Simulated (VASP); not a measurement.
# YSi2Ir2 (P4/nmm) in VASP: single point with r2SCAN

Aim: the single point of YSi2Ir2 with r2SCAN.

Program: VASP 6.6.1. These are calculated values, not measurements. Logs are shortened: lines on timing, memory, paths and dates and some standing lists are left out, and cuts for length are marked.

## Step 1: The cell of the first run

The structure is tetragonal, space group P4/nmm (No. 129). The conventional cell has a = 4.111 Å, b = 4.111 Å, c = 9.814 Å, α = 90.00°, β = 90.00°, γ = 90.00°. Y (site symmetry 4mm) has 9 Ir at 3.13 to 3.68 Å and 9 Si at 3.15 to 3.77 Å and 4 Y at 4.11 Å within 4.2 Å. Si (site symmetry -4m2) has 4 Ir at 2.41 Å and 4 Si at 2.91 Å and 4 Y at 3.17 Å within 3.2 Å. Si (site symmetry 4mm) has 5 Ir at 2.37 to 2.42 Å and 4 Y at 3.15 Å within 3.2 Å. Within 3.3 Å of Ir (site symmetry -4m2) lie 4 Si at 2.42 Å and 4 Ir at 2.91 Å and 4 Y at 3.23 Å. Ir (site symmetry 4mm) has 5 Si at 2.37 to 2.41 Å and 4 Y at 3.13 Å within 3.2 Å.

## Step 2: Single point, r2SCAN

File POSCAR:

```
YSi2Ir2
1.0
    4.1106389331      0.0000000000      0.0000000000
    0.0000000000      4.1106389331      0.0000000000
    0.0000000000      0.0000000000      9.8137519881
Y Si Ir
2 4 4
Direct
    0.5000000000      0.0000000000      0.2539872221
    0.0000000000      0.5000000000      0.7460127779
    0.0000000000      0.0000000000      0.5000000000
    0.5000000000      0.5000000000      0.5000000000
    0.5000000000      0.0000000000      0.8695529398
    0.0000000000      0.5000000000      0.1304470602
    0.0000000000      0.0000000000      0.0000000000
    0.5000000000      0.5000000000      0.0000000000
    0.5000000000      0.0000000000      0.6285425160
    0.0000000000      0.5000000000      0.3714574840
```

File INCAR.step1:

```
SYSTEM = YSi2Ir2
ALGO     = Normal         ! electronic algorithm
EDIFF    = 1E-4           ! SCF threshold, eV
ENCUT    = 520            ! plane-wave cutoff, eV
GGA      = PE             ! functional
ISMEAR   = -1             ! smearing method
LASPH    = .True.         ! aspherical terms in the spheres
LCHARG   = .False.        ! write CHGCAR
LREAL    = .False.        ! projectors in reciprocal space
LWAVE    = .True.         ! write WAVECAR
NBANDS   = 48             ! bands
NELM     = 60             ! most SCF steps
PREC     = Accurate       ! precision mode
SIGMA    = 0.1            ! smearing width, eV
```

File INCAR.step2:

```
SYSTEM = YSi2Ir2
ALGO     = Normal         ! electronic algorithm
EDIFF    = 1E-7           ! SCF threshold, eV
ENCUT    = 520            ! plane-wave cutoff, eV
ISIF     = 2              ! what is computed and relaxed
ISMEAR   = -1             ! smearing method
ISTART   = 1            
LASPH    = .True.         ! aspherical terms in the spheres
LCHARG   = .True.         ! write CHGCAR
LELF     = .True.         ! ELF
LMIXTAU  = .True.       
LREAL    = .False.        ! projectors in reciprocal space
LVHAR    = .True.       
LWAVE    = .False.        ! write WAVECAR
METAGGA  = R2SCAN         ! meta-GGA
NBANDS   = 48             ! bands
NELM     = 60             ! most SCF steps
PREC     = Accurate       ! precision mode
SIGMA    = 0.1            ! smearing width, eV
```

File KPOINTS:

```
k-points
0
Gamma
  8 8 4
  0 0 0
```

Potentials or basis: VASP PAW PBE potentials, release 64 (Y_sv, Si, Ir).

Run with:

```bash
> cat potpaw_PBE.64/Y_sv/POTCAR potpaw_PBE.64/Si/POTCAR potpaw_PBE.64/Ir/POTCAR > POTCAR
> cp INCAR.step1 INCAR
> mpirun -np 1 vasp_std > vasp.out
> cp INCAR.step2 INCAR
> mpirun -np 1 vasp_std > vasp.out
```

OUTCAR:

```text
SYSTEM = YSi2Ir2
   EDIFF = 1E-7
   ENCUT = 520
   ISIF = 2
   ISMEAR = -1
   ISTART = 1
   LASPH = .True.
   LREAL = .False.
   METAGGA = R2SCAN
   NELM = 60
   PREC = Accurate

 ion  position               nearest neighbor table
   1  0.500  0.000  0.254-  10 3.13  10 3.13  10 3.13  10 3.13   6 3.15   6 3.15   6 3.15   6 3.15
                             4 3.17   3 3.17   4 3.17   3 3.17   7 3.23   8 3.23   7 3.23   8 3.23
   2  0.000  0.500  0.746-   9 3.13   9 3.13   9 3.13   9 3.13   5 3.15   5 3.15   5 3.15   5 3.15
                             3 3.17   3 3.17   4 3.17   4 3.17   8 3.23   8 3.23   7 3.23   7 3.23
   3  0.000  0.000  0.500-   9 2.41  10 2.41  10 2.41   9 2.41   4 2.91   4 2.91   4 2.91   4 2.91
                             1 3.17   2 3.17   2 3.17   1 3.17
   4  0.500  0.500  0.500-   9 2.41  10 2.41   9 2.41  10 2.41   3 2.91   3 2.91   3 2.91   3 2.91
                             2 3.17   1 3.17   2 3.17   1 3.17
   5  0.500  0.000  0.870-   9 2.37   8 2.42   7 2.42   8 2.42   7 2.42   2 3.15   2 3.15   2 3.15
                             2 3.15
   6  0.000  0.500  0.130-  10 2.37   8 2.42   7 2.42   7 2.42   8 2.42   1 3.15   1 3.15   1 3.15
                             1 3.15
   7  0.000  0.000  0.000-   5 2.42   6 2.42   6 2.42   5 2.42   8 2.91   8 2.91   8 2.91   8 2.91
                             1 3.23   2 3.23   2 3.23   1 3.23
   8  0.500  0.500  0.000-   5 2.42   6 2.42   5 2.42   6 2.42   7 2.91   7 2.91   7 2.91   7 2.91
                             2 3.23   1 3.23   2 3.23   1 3.23
   9  0.500  0.000  0.629-   5 2.37   4 2.41   3 2.41   4 2.41   3 2.41   2 3.13   2 3.13   2 3.13
                             2 3.13   1 3.68
  10  0.000  0.500  0.371-   6 2.37   4 2.41   3 2.41   3 2.41   4 2.41   1 3.13   1 3.13   1 3.13
                             1 3.13   2 3.68

  LATTYP: Found a simple tetragonal cell.
 ALAT       =     4.1106389331
 C/A-ratio  =     2.3874030650

  Lattice vectors:

 A1 = (   4.1106389331,   0.0000000000,   0.0000000000)
 A2 = (   0.0000000000,   4.1106389331,   0.0000000000)
 A3 = (   0.0000000000,   0.0000000000,   9.8137519881)

Analysis of symmetry for initial positions (statically):
=====================================================================
 Subroutine PRICEL returns:
 Original cell was already a primitive cell.

 Routine SETGRP: Setting up the symmetry group for a
 simple tetragonal supercell.

 Subroutine GETGRP returns: Found 16 space group operations
 (whereof  8 operations were pure point group operations)
 out of a pool of 16 trial point group operations.

The static configuration has the point symmetry D_2d.
 The point group associated with its full space group is D_4h.

Analysis of symmetry for dynamics (positions and initial velocities):
=====================================================================
 Subroutine PRICEL returns:
 Original cell was already a primitive cell.

 Routine SETGRP: Setting up the symmetry group for a
 simple tetragonal supercell.

 Subroutine GETGRP returns: Found 16 space group operations
 (whereof  8 operations were pure point group operations)
 out of a pool of 16 trial point group operations.

The dynamic configuration has the point symmetry D_2d.
 The point group associated with its full space group is D_4h.

 Subroutine INISYM returns: Found 16 space group operations
 (whereof  8 operations are pure point group operations),
 and found     1 'primitive' translations

----------------------------------------------------------------------------------------

                                     Primitive cell

  volume of cell :     165.8264

  direct lattice vectors                    reciprocal lattice vectors
     4.110638933  0.000000000  0.000000000     0.243271184  0.000000000  0.000000000
     0.000000000  4.110638933  0.000000000     0.000000000  0.243271184  0.000000000
     0.000000000  0.000000000  9.813751988     0.000000000  0.000000000  0.101897827

  length of vectors
     4.110638933  4.110638933  9.813751988     0.243271184  0.243271184  0.101897827

  position of ions in fractional coordinates (direct lattice)
     0.500000000  0.000000000  0.253987222
     0.000000000  0.500000000  0.746012778
     0.000000000  0.000000000  0.500000000
     0.500000000  0.500000000  0.500000000
     0.500000000  0.000000000  0.869552940
     0.000000000  0.500000000  0.130447060
     0.000000000  0.000000000  0.000000000
     0.500000000  0.500000000  0.000000000
     0.500000000  0.000000000  0.628542516
     0.000000000  0.500000000  0.371457484

  ion indices of the primitive-cell ions
   primitive index   ion index
                 1           1
                 2           2
                 3           3
                 4           4
                 5           5
                 6           6
                 7           7
                 8           8
                 9           9
                10          10

----------------------------------------------------------------------------------------

 KPOINTS: k-points

Automatic generation of k-mesh.
 Grid dimensions read from file:
 generate k-points for:    8    8    4

 Generating k-lattice:

  Cartesian coordinates                     Fractional coordinates (reciprocal lattice)
     0.030408898  0.000000000  0.000000000     0.125000000  0.000000000  0.000000000
     0.000000000  0.030408898  0.000000000     0.000000000  0.125000000  0.000000000
     0.000000000  0.000000000  0.025474457     0.000000000  0.000000000  0.250000000

  Length of vectors
     0.030408898  0.030408898  0.025474457

  Shift w.r.t. Gamma in fractional coordinates (k-lattice)
     0.000000000  0.000000000  0.000000000

 Subroutine IBZKPT returns following result:
 ===========================================

 Found     45 irreducible k-points:

 Following reciprocal coordinates:
            Coordinates               Weight
  0.000000  0.000000  0.000000      1.000000
  0.125000  0.000000  0.000000      4.000000
  0.250000  0.000000  0.000000      4.000000
  0.375000  0.000000  0.000000      4.000000
  0.500000  0.000000  0.000000      2.000000
  0.125000  0.125000  0.000000      4.000000
[... 16 lines left out ...]
  0.375000  0.125000  0.250000     16.000000
  0.500000  0.125000  0.250000      8.000000
 [... further k-points ...]
   k-points           NKPTS =     45   k-points in BZ     NKDIM =     45   number of bands    NBANDS=     48
   number of dos      NEDOS =    301   number of ions     NIONS =     10
   total plane-waves  NPLWV =  81920
   dimension x,y,z NGX =    32 NGY =   32 NGZ =   80
   dimension x,y,z NGXF=    64 NGYF=   64 NGZF=  160
   ions per type =               2   4   4
   NGX,Y,Z   is equivalent  to a cutoff of  12.94, 12.94, 13.55 a.u.
   NGXF,Y,Z  is equivalent  to a cutoff of  25.88, 25.88, 27.10 a.u.
 SYSTEM =  YSi2Ir2
   PREC   = accura    normal or accurate (medium, high low for compatibility)
   ISTART =      1    job   : 0-new  1-cont  2-samecut
   ICHARG =      0    charge: 1-file 2-atom 10-const
   ISPIN  =      1    spin polarized calculation?
   LNONCOLLINEAR =      F non collinear calculations
   LSORBIT =      F    spin-orbit coupling
   LASPH  =      T    aspherical Exc in radial PAW
   ENCUT  =  520.0 eV  38.22 Ry    6.18 a.u.   7.64  7.64 18.25*2*pi/ulx,y,z
   NELM   =     60;   NELMIN=  2; NELMDL=  0     # of ELM steps
   EDIFF  = 0.1E-06   stopping-criterion for ELM
   LREAL  =      F    real-space projection
   EDIFFG = 0.1E-05   stopping-criterion for IOM
   NSW    =      0    number of steps for IOM
   IBRION =     -1    ionic relax: 0-MD 1-quasi-New 2-CG
   NFREE  =      0    steps in history (QN), initial steepest desc. (CG)
   ISIF   =      2    stress and relaxation
   ISYM   =      2    0-nonsym 1-usesym 2-fastsym
   POTIM  = 0.5000    time-step for ionic-motion
   TEBEG  =    0.0;   TEEND  =   0.0 temperature during run
   PSTRESS=    0.0 pullay stress
   NELECT =      74.0000    total number of electrons
   NUPDOWN=      -1.0000    fix difference up-down
   EMIN   =  10.00;   EMAX   =-10.00  energy-range for DOS
   EFERMI =   0.00;   METHOD = LEGACY
   ISMEAR =    -1;   SIGMA  =   0.10  broadening in eV -4-tet -1-fermi 0-gaus
   EFERMI_NEDOS =   21; number of points for ismear=-14 and -15
   IALGO  =     38    algorithm
   IMIX   =      4    mixing-type and parameters
     AMIX     =   0.40;   BMIX     =  1.00
     AMIX_MAG =   1.60;   BMIX_MAG =  1.00
  volume/ion in A,a.u.               =      16.58       111.91
  Fermi-wavevector in a.u.,A,eV,Ry     =   1.251029  2.364103 21.294130  1.565074
  Thomas-Fermi vector in A             =   2.384996
   LORBIT       =      0    0 simple, 1 ext, 2 COOP (PROOUT), +10 PAW based schemes
   METAGGA = R2SCAN    functional components
   LHFCALC =     F    Hartree Fock is set to
   AEXX    =    0.0000 exact exchange contribution
   IVDW    =     0    specifies the selected vdW correction
   LEPSILON=     F    determine dielectric tensor
   LRPA    =     F    only Hartree local field effects (RPA)
 non-spin polarized calculation
  energy-cutoff  :      520.00
  volume of cell :      165.83
 maximum number of plane-waves:      4500
 NGX is ok and might be reduce to    32
   NGX = 15   NGY = 15   NGZ = 37

 number of electron      73.9999997 magnetization

 Free energy of the ion-electron system (eV)
  ---------------------------------------------------
  ext. energy  EPLUGINS =         0.00000000
  ---------------------------------------------------
  free energy    TOTEN  =      -296.82320559 eV

  energy without entropy =     -296.67743825  energy(sigma->0) =     -296.75032192

 E-fermi :   8.0031     XC(G=0): -12.6821

 val. band max:        7.9964383753   @ k =   0.2500   0.0000   0.0000
 cond. band min:       8.0117893584   @ k =   0.5000   0.1250   0.5000
 fundamental gap:      0.0153509831
 Fermi energy:         8.0030517185

 k-point     1 :       0.0000    0.0000    0.0000
  band No.  band energies     occupation
      1     -36.0071      2.00000
      2     -36.0067      2.00000
      3     -15.4598      2.00000
      4     -15.4380      2.00000
      5     -15.3109      2.00000
      6     -15.3109      2.00000
[... 40 lines left out ...]
     47      11.8211      0.00000
     48      11.9576      0.00000

 k-point     2 :       0.1250    0.0000    0.0000
  band No.  band energies     occupation
      1     -36.0065      2.00000
      2     -36.0060      2.00000
      3     -15.4561      2.00000
      4     -15.4361      2.00000
      5     -15.3268      2.00000
      6     -15.3256      2.00000
[... 1114 lines left out ...]
 k-point    24 :       0.5000    0.1250    0.2500
  band No.  band energies     occupation
      1     -36.0020      2.00000
      2     -36.0020      2.00000
      3     -15.4291      2.00000
      4     -15.4291      2.00000
      5     -15.4123      2.00000
      6     -15.4123      2.00000
[... 40 lines left out ...]
     47      12.4174      0.00000
     48      12.4174      0.00000

 [... further k-points ...]

------------------------ aborting loop because EDIFF is reached ----------------------------------------

  FORCE on cell =-STRESS in cart. coord.  units (eV):
  Direction    XX          YY          ZZ          XY          YZ          ZX
  --------------------------------------------------------------------------------------
  -------------------------------------------------------------------------------------
  Total        0.4966616      0.4966616      0.4998641      0.0000000      0.0000000      0.0000000
  in kB        4.7986318      4.7986318      4.8295733      0.0000000      0.0000000      0.0000000
  external PRESSURE =       4.8089456 kB  Pullay stress =       0.0000000 kB

 VOLUME and BASIS-vectors are now :
 -----------------------------------------------------------------------------
  energy-cutoff  :      520.00
  volume of cell :      165.83
      direct lattice vectors                 reciprocal lattice vectors
     4.110638933  0.000000000  0.000000000     0.243271184  0.000000000  0.000000000
     0.000000000  4.110638933  0.000000000     0.000000000  0.243271184  0.000000000
     0.000000000  0.000000000  9.813751988     0.000000000  0.000000000  0.101897827

 POSITION                                       TOTAL-FORCE (eV/Angst)
 -----------------------------------------------------------------------------------
      2.05532      0.00000      2.49257         0.000000     -0.000000      0.002998
      0.00000      2.05532      7.32118        -0.000000      0.000000     -0.002998
      0.00000      0.00000      4.90688        -0.000000     -0.000000     -0.000000
      2.05532      2.05532      4.90688        -0.000000      0.000000     -0.000000
      2.05532      0.00000      8.53358        -0.000000     -0.000000     -0.027914
      0.00000      2.05532      1.28018        -0.000000      0.000000      0.027914
      0.00000      0.00000      0.00000        -0.000000      0.000000     -0.000000
      2.05532      2.05532      0.00000         0.000000     -0.000000     -0.000000
      2.05532      0.00000      6.16836        -0.000000     -0.000000      0.047911
      0.00000      2.05532      3.64539        -0.000000     -0.000000     -0.047911
 -----------------------------------------------------------------------------------
    total drift:                                0.000000     -0.000000      0.000000

  FREE ENERGIE OF THE ION-ELECTRON SYSTEM (eV)
  ---------------------------------------------------
  free  energy   TOTEN  =      -296.8232055886 eV

  energy  without entropy=     -296.6774382498  energy(sigma->0) =     -296.75032192
```

Run time: 22 min. Hardware: 1 thread of Intel Xeon 8259CL, shared host; peak memory 0.52 GiB.

What came out:

```
Free energy            : -296.8232 eV
Pressure               : 0.5 GPa
Largest force          : 0.048 eV/Å
Band gap on the k mesh : zero (bands 37 and 38 overlap by 2.22 eV)
```

Forces in eV/Å, atoms in the order of the input:
```
Y    0.000  0.000  0.003
Y    0.000  0.000 -0.003
Si   0.000  0.000  0.000
Si   0.000  0.000  0.000
Si   0.000  0.000 -0.028
Si   0.000  0.000  0.028
Ir   0.000  0.000  0.000
Ir   0.000  0.000  0.000
Ir   0.000  0.000  0.048
Ir   0.000  0.000 -0.048
```

Caveat: the PAW data sets were made with another functional, which shifts forces and pressure a little; spin-orbit coupling is left out, which moves the levels of the heavy elements.
